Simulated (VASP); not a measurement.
# NaIO3 (Pnma) in VASP: electric field gradients with r2SCAN

Aim: the electric field gradients of NaIO3 with r2SCAN.

Program: VASP 6.6.1. These are calculated values, not measurements. Logs are shortened: lines on timing, memory, paths and dates and some standing lists are left out, and cuts for length are marked.

### Step 1. The cell of the first run

It takes space group Pnma (No. 62, orthorhombic). Conventional cell: a = 6.373 Å, b = 8.007 Å, c = 5.713 Å, α = 90.00°, β = 90.00°, γ = 90.00°. Within 3.1 Å of Na (site symmetry -1) lie 6 O at 2.37 to 2.42 Å. Within 2.4 Å of I (site symmetry m) lie 3 O at 1.80 to 1.82 Å. Within 2.5 Å of O (site symmetry 1) lie 1 I at 1.82 Å and 2 Na at 2.37 to 2.42 Å. O (site symmetry m) has 1 I at 1.80 Å and 2 Na at 2.41 Å within 2.5 Å.

### Step 2. Electric field gradients, r2SCAN

POSCAR reads:

```
NaIO3
1.0
    6.3726612600      0.0000000000      0.0000000000
    0.0000000000      8.0074292400      0.0000000000
    0.0000000000      0.0000000000      5.7128507300
Na I O
4 4 12
Direct
    0.0000000000      0.0000000000      0.5000000000
    0.5000000000      0.0000000000      0.0000000000
    0.5000000000      0.5000000000      0.0000000000
    0.0000000000      0.5000000000      0.5000000000
    0.0089846200      0.2500000000      0.0113014600
    0.4910153800      0.7500000000      0.5113014600
    0.5089846200      0.2500000000      0.4886985400
    0.9910153800      0.7500000000      0.9886985400
    0.1648170800      0.4182297400      0.1363888400
    0.3351829200      0.5817702600      0.6363888400
    0.6648170800      0.0817702600      0.3636111600
    0.8351829200      0.9182297400      0.8636111600
    0.8351829200      0.5817702600      0.8636111600
    0.6648170800      0.4182297400      0.3636111600
    0.3351829200      0.9182297400      0.6363888400
    0.1648170800      0.0817702600      0.1363888400
    0.0943914500      0.2500000000      0.7100547900
    0.4056085500      0.7500000000      0.2100547900
    0.5943914500      0.2500000000      0.7899452100
    0.9056085500      0.7500000000      0.2899452100
```

INCAR.step1 reads:

```
PREC = Accurate
ENCUT = 520
ISMEAR = -1
SIGMA = 0.02
LREAL = Auto
LASPH = True
NELM = 100
NBANDS = 80
GGA = PE
ALGO = Normal
EDIFF = 1E-4
LWAVE = True
LCHARG = False
```

INCAR.step2 reads:

```
PREC = Accurate
ENCUT = 520
EDIFF = 1E-8
ISMEAR = -1
SIGMA = 0.02
LREAL = Auto
LASPH = True
NELM = 100
ALGO = Normal
ISIF = 2
LWAVE = False
LCHARG = False
METAGGA = R2SCAN
LMIXTAU = True
LEFG = True
NBANDS = 80
ISTART = 1
```

KPOINTS reads:

```
regular mesh
0
Gamma
  4 3 4
```

Potentials or basis: VASP PAW PBE potentials, release 64 (Na_pv, I, O).

Run with:

```bash
$ cat potpaw_PBE.64/Na_pv/POTCAR potpaw_PBE.64/I/POTCAR potpaw_PBE.64/O/POTCAR > POTCAR
$ cp INCAR.step1 INCAR
$ mpirun -np 1 vasp_std > vasp.out
$ cp INCAR.step2 INCAR
$ mpirun -np 1 vasp_std > vasp.out
```

OUTCAR:

```text
PREC = Accurate
   ENCUT = 520
   EDIFF = 1E-8
   ISMEAR = -1
   LREAL = Auto
   LASPH = True
   NELM = 100
   ISIF = 2
   METAGGA = R2SCAN
   ISTART = 1

 ion  position               nearest neighbor table
   1  0.000  0.000  0.500-  11 2.37  15 2.37
   2  0.500  0.000  0.000-  12 2.37  16 2.37
   3  0.500  0.500  0.000-   9 2.37  13 2.37
   4  0.000  0.500  0.500-  10 2.37  14 2.37
   5  0.009  0.250  0.011-  17 1.80  16 1.82   9 1.82
   6  0.491  0.750  0.511-  18 1.80  15 1.82  10 1.82
   7  0.509  0.250  0.489-  19 1.80  14 1.82  11 1.82
   8  0.991  0.750  0.989-  20 1.80  13 1.82  12 1.82
   9  0.165  0.418  0.136-   5 1.82   3 2.37
  10  0.335  0.582  0.636-   6 1.82   4 2.37
  11  0.665  0.082  0.364-   7 1.82   1 2.37
  12  0.835  0.918  0.864-   8 1.82   2 2.37
  13  0.835  0.582  0.864-   8 1.82   3 2.37
  14  0.665  0.418  0.364-   7 1.82   4 2.37
  15  0.335  0.918  0.636-   6 1.82   1 2.37
  16  0.165  0.082  0.136-   5 1.82   2 2.37
  17  0.094  0.250  0.710-   5 1.80
  18  0.406  0.750  0.210-   6 1.80
  19  0.594  0.250  0.790-   7 1.80
  20  0.906  0.750  0.290-   8 1.80

  LATTYP: Found a simple orthorhombic cell.
 ALAT       =     5.7128507300
 B/A-ratio  =     1.1154958463
 C/A-ratio  =     1.4016521030

  Lattice vectors:

 A1 = (   0.0000000000,   0.0000000000,   5.7128507300)
 A2 = (   6.3726612600,   0.0000000000,   0.0000000000)
 A3 = (   0.0000000000,   8.0074292400,   0.0000000000)

Analysis of symmetry for initial positions (statically):
=====================================================================
 Subroutine PRICEL returns:
 Original cell was already a primitive cell.

 Routine SETGRP: Setting up the symmetry group for a
 simple orthorhombic supercell.

 Subroutine GETGRP returns: Found  8 space group operations
 (whereof  2 operations were pure point group operations)
 out of a pool of  8 trial point group operations.

The static configuration has the point symmetry S_2 .
 The point group associated with its full space group is D_2h.

Analysis of symmetry for dynamics (positions and initial velocities):
=====================================================================
 Subroutine PRICEL returns:
 Original cell was already a primitive cell.

 Routine SETGRP: Setting up the symmetry group for a
 simple orthorhombic supercell.

 Subroutine GETGRP returns: Found  8 space group operations
 (whereof  2 operations were pure point group operations)
 out of a pool of  8 trial point group operations.

The dynamic configuration has the point symmetry S_2 .
 The point group associated with its full space group is D_2h.

 Subroutine INISYM returns: Found  8 space group operations
 (whereof  2 operations are pure point group operations),
 and found     1 'primitive' translations

----------------------------------------------------------------------------------------

                                     Primitive cell

  volume of cell :     291.5190

  direct lattice vectors                    reciprocal lattice vectors
     6.372661260  0.000000000  0.000000000     0.156920313  0.000000000  0.000000000
     0.000000000  8.007429240  0.000000000     0.000000000  0.124884026  0.000000000
     0.000000000  0.000000000  5.712850730     0.000000000  0.000000000  0.175043957

  length of vectors
     6.372661260  8.007429240  5.712850730     0.156920313  0.124884026  0.175043957

  position of ions in fractional coordinates (direct lattice)
     0.000000000  0.000000000  0.500000000
     0.500000000  0.000000000  0.000000000
     0.500000000  0.500000000  0.000000000
     0.000000000  0.500000000  0.500000000
     0.008984620  0.250000000  0.011301460
     0.491015380  0.750000000  0.511301460
[... 12 lines left out ...]
     0.594391450  0.250000000  0.789945210
     0.905608550  0.750000000  0.289945210

  ion indices of the primitive-cell ions
   primitive index   ion index
                 1           1
                 2           2
                 3           3
                 4           4
[... 87 lines left out ...]
   ISIF   =      2    stress and relaxation
   ISYM   =      2    0-nonsym 1-usesym 2-fastsym
   POTIM  = 0.5000    time-step for ionic-motion
   TEBEG  =    0.0;   TEEND  =   0.0 temperature during run
   PSTRESS=    0.0 pullay stress
   NELECT =     128.0000    total number of electrons
   NUPDOWN=      -1.0000    fix difference up-down
   EMIN   =  10.00;   EMAX   =-10.00  energy-range for DOS
   EFERMI =   0.00;   METHOD = LEGACY
   ISMEAR =    -1;   SIGMA  =   0.02  broadening in eV -4-tet -1-fermi 0-gaus
   EFERMI_NEDOS =   21; number of points for ismear=-14 and -15
   IALGO  =     38    algorithm
   IMIX   =      4    mixing-type and parameters
     AMIX     =   0.40;   BMIX     =  1.00
     AMIX_MAG =   1.60;   BMIX_MAG =  1.00
  volume/ion in A,a.u.               =      14.58        98.36
  Fermi-wavevector in a.u.,A,eV,Ry     =   1.244293  2.351372 21.065414  1.548264
  Thomas-Fermi vector in A             =   2.378566
   LORBIT       =      0    0 simple, 1 ext, 2 COOP (PROOUT), +10 PAW based schemes
   METAGGA = R2SCAN    functional components
   LHFCALC =     F    Hartree Fock is set to
   AEXX    =    0.0000 exact exchange contribution
   IVDW    =     0    specifies the selected vdW correction
   LEPSILON=     F    determine dielectric tensor
   LRPA    =     F    only Hartree local field effects (RPA)
 non-spin polarized calculation
  energy-cutoff  :      520.00
  volume of cell :      291.52
 maximum number of plane-waves:      7871
 NGX is ok and might be reduce to    48
   NGX = 23   NGY = 29   NGZ = 21

 number of electron     127.9999921 magnetization

 Free energy of the ion-electron system (eV)
  ---------------------------------------------------
  ext. energy  EPLUGINS =         0.00000000
  ---------------------------------------------------
  free energy    TOTEN  =      -204.15617222 eV

  energy without entropy =     -204.15617222  energy(sigma->0) =     -204.15617222

 E-fermi :   2.4414     XC(G=0): -10.1192

 val. band max:        1.9409591587   @ k =   0.0000   0.3333   0.0000
 cond. band min:       6.1811230646   @ k =   0.0000   0.3333   0.5000
 fundamental gap:      4.2401639059
 Fermi energy:         2.4413757207

 k-point     1 :       0.0000    0.0000    0.0000
  band No.  band energies     occupation
      1     -19.2860      2.00000
      2     -19.2349      2.00000
      3     -19.1912      2.00000
      4     -19.1767      2.00000
      5     -19.1714      2.00000
      6     -19.1644      2.00000
[... 1411 lines left out ...]
     75       9.0531      0.00000
     76       9.0531      0.00000
 [bands above 76 left out]

------------------------ aborting loop because EDIFF is reached ----------------------------------------

  FORCE on cell =-STRESS in cart. coord.  units (eV):
  Direction    XX          YY          ZZ          XY          YZ          ZX
  --------------------------------------------------------------------------------------
  -------------------------------------------------------------------------------------
  Total        0.1964661      0.2595871      0.3907285      0.0000000      0.0000000      0.0000000
  in kB        1.0797703      1.4266811      2.1474292      0.0000000      0.0000000      0.0000000
  external PRESSURE =       1.5512935 kB  Pullay stress =       0.0000000 kB

 VOLUME and BASIS-vectors are now :
 -----------------------------------------------------------------------------
  energy-cutoff  :      520.00
  volume of cell :      291.52
      direct lattice vectors                 reciprocal lattice vectors
     6.372661260  0.000000000  0.000000000     0.156920313  0.000000000  0.000000000
     0.000000000  8.007429240  0.000000000     0.000000000  0.124884026  0.000000000
     0.000000000  0.000000000  5.712850730     0.000000000  0.000000000  0.175043957

 POSITION                                       TOTAL-FORCE (eV/Angst)
 -----------------------------------------------------------------------------------
      0.00000      0.00000      2.85643         0.000000     -0.000000      0.000000
      3.18633      0.00000      0.00000         0.000000     -0.000000      0.000000
      3.18633      4.00371      0.00000         0.000000     -0.000000      0.000000
      0.00000      4.00371      2.85643         0.000000     -0.000000      0.000000
      0.05726      2.00186      0.06456        -0.020219     -0.000000      0.000900
      3.12907      6.00557      2.92099         0.020219     -0.000000      0.000900
[... 12 lines left out ...]
      3.78786      2.00186      4.51284        -0.005934      0.000000      0.027187
      5.77114      6.00557      1.65641         0.005934     -0.000000      0.027187
 -----------------------------------------------------------------------------------
    total drift:                                0.000000     -0.000000      0.000000

  FREE ENERGIE OF THE ION-ELECTRON SYSTEM (eV)
  ---------------------------------------------------
  free  energy   TOTEN  =      -204.1561722187 eV

  energy  without entropy=     -204.1561722187  energy(sigma->0) =     -204.15617222

 Electric field gradients (V/A^2)
---------------------------------------------------------------------
 ion       V_xx      V_yy      V_zz      V_xy      V_xz      V_yz
---------------------------------------------------------------------
   1      -4.035     5.629    -1.595    -0.184    -1.251    -2.990
   2      -4.035     5.629    -1.595    -0.184     1.251     2.990
   3      -4.035     5.629    -1.595     0.184     1.251    -2.990
   4      -4.035     5.629    -1.595     0.184    -1.251     2.990
   5    -507.391   288.672   218.720     0.000   147.512     0.000
   6    -507.391   288.672   218.720    -0.000  -147.512     0.000
[... 12 lines left out ...]
  19     -60.086   -63.895   123.980    -0.000    67.009     0.000
  20     -60.086   -63.895   123.980    -0.000   -67.009    -0.000
---------------------------------------------------------------------

 Electric field gradients after diagonalization (V/A^2)
 (convention: |V_zz| > |V_xx| > |V_yy|)
----------------------------------------------------------------------
 ion       V_xx      V_yy      V_zz     asymmetry (V_yy - V_xx)/ V_zz
----------------------------------------------------------------------
   1      -4.772    -1.941     6.712       0.422
   2      -4.772    -1.941     6.712       0.422
   3      -4.772    -1.941     6.712       0.422
   4      -4.772    -1.941     6.712       0.422
   5     288.672   247.543  -536.215       0.077
   6     288.672   247.543  -536.215       0.077
[... 12 lines left out ...]
  19     -81.896   -63.895   145.790       0.123
  20     -81.896   -63.895   145.790       0.123
----------------------------------------------------------------------

           NMR quadrupolar parameters

 Cq : quadrupolar parameter    Cq=e*Q*V_zz/h
 eta: asymmetry parameters     (V_yy - V_xx)/ V_zz
 Q  : nuclear electric quadrupole moment in mb (millibarn)
----------------------------------------------------------------------
 ion       Cq(MHz)       eta       Q (mb)
----------------------------------------------------------------------
   1       0.016       0.422       1.000
   2       0.016       0.422       1.000
   3       0.016       0.422       1.000
   4       0.016       0.422       1.000
   5      -1.297       0.077       1.000
   6      -1.297       0.077       1.000
[... 12 lines left out ...]
  19       0.353       0.123       1.000
  20       0.353       0.123       1.000
----------------------------------------------------------------------
```

It took 18 min on 1 thread of Intel Xeon 6975P-C (Granite Rapids), shared host; peak memory 0.52 GiB.

What came out:

```yaml
Free_energy: -204.1562 eV
Pressure: 0.2 GPa
Largest_force: 0.028 eV/Å
Band_gap_on_the_k_mesh: 4.24 eV (least direct gap 4.39 eV)
Largest_electric_field_gradient_by_atom: Na +6.7; I -536.2; O +141.4, +145.8 (each value once) V/Å²
```

Forces in eV/Å, atoms in the order of the input:
```
Na   0.000  0.000  0.000
Na   0.000  0.000  0.000
Na   0.000  0.000  0.000
Na   0.000  0.000  0.000
I   -0.020  0.000  0.001
I    0.020  0.000  0.001
I   -0.020  0.000 -0.001
I    0.020  0.000 -0.001
O    0.013  0.022  0.009
O   -0.013 -0.022  0.009
O    0.013 -0.022 -0.009
O   -0.013  0.022 -0.009
O   -0.013 -0.022 -0.009
O    0.013  0.022 -0.009
O   -0.013  0.022  0.009
O    0.013 -0.022  0.009
O   -0.006  0.000 -0.027
O    0.006  0.000 -0.027
O   -0.006  0.000  0.027
O    0.006  0.000  0.027
```

Stress tensor (GPa, compression positive):
```
0.11 0.00 0.00
0.00 0.14 0.00
0.00 0.00 0.21
```

Levels at points of the mesh, in eV from the valence-band top:
```tsv
k point	band 62	band 63	band 64	band 65	band 66	band 67
(0.00, 0.00, 0.00)	-0.13	-0.08	-0.07	4.45	4.82	5.06
(0.50, 0.00, 0.00)	-0.39	-0.20	-0.20	4.99	4.99	5.11
(0.00, 0.00, 0.50)	-0.39	-0.20	-0.20	4.53	4.53	4.71
(0.50, 0.00, 0.50)	-0.34	-0.21	-0.21	4.87	4.87	5.13
```

Electric field gradients, principal values (V/Å²):
| atom | least | middle | greatest (by size) |
| --- | --- | --- | --- |
| 1 Na | -1.941 | -4.772 | 6.712 |
| 2 Na | -1.941 | -4.772 | 6.712 |
| 3 Na | -1.941 | -4.772 | 6.712 |
| 4 Na | -1.941 | -4.772 | 6.712 |
| 5 I | 247.543 | 288.672 | -536.215 |
| 6 I | 247.543 | 288.672 | -536.215 |
| 7 I | 247.543 | 288.672 | -536.215 |
| 8 I | 247.543 | 288.672 | -536.215 |
| 9 O | -63.608 | -77.804 | 141.412 |
| 10 O | -63.608 | -77.804 | 141.412 |
| 11 O | -63.608 | -77.804 | 141.412 |
| 12 O | -63.608 | -77.804 | 141.412 |
| 13 O | -63.608 | -77.804 | 141.412 |
| 14 O | -63.608 | -77.804 | 141.412 |
| 15 O | -63.608 | -77.804 | 141.412 |
| 16 O | -63.608 | -77.804 | 141.412 |
| 17 O | -63.895 | -81.896 | 145.790 |
| 18 O | -63.895 | -81.896 | 145.790 |
| 19 O | -63.895 | -81.896 | 145.790 |
| 20 O | -63.895 | -81.896 | 145.790 |

Caveat: without QUAD_EFG the Cq values of the log hold for a quadrupole moment of 1 mb, not for the nuclei; the PAW data sets were made with another functional, which shifts forces and pressure a little; spin-orbit coupling is left out, which moves the levels of the heavy elements. A k mesh can miss the band edges.
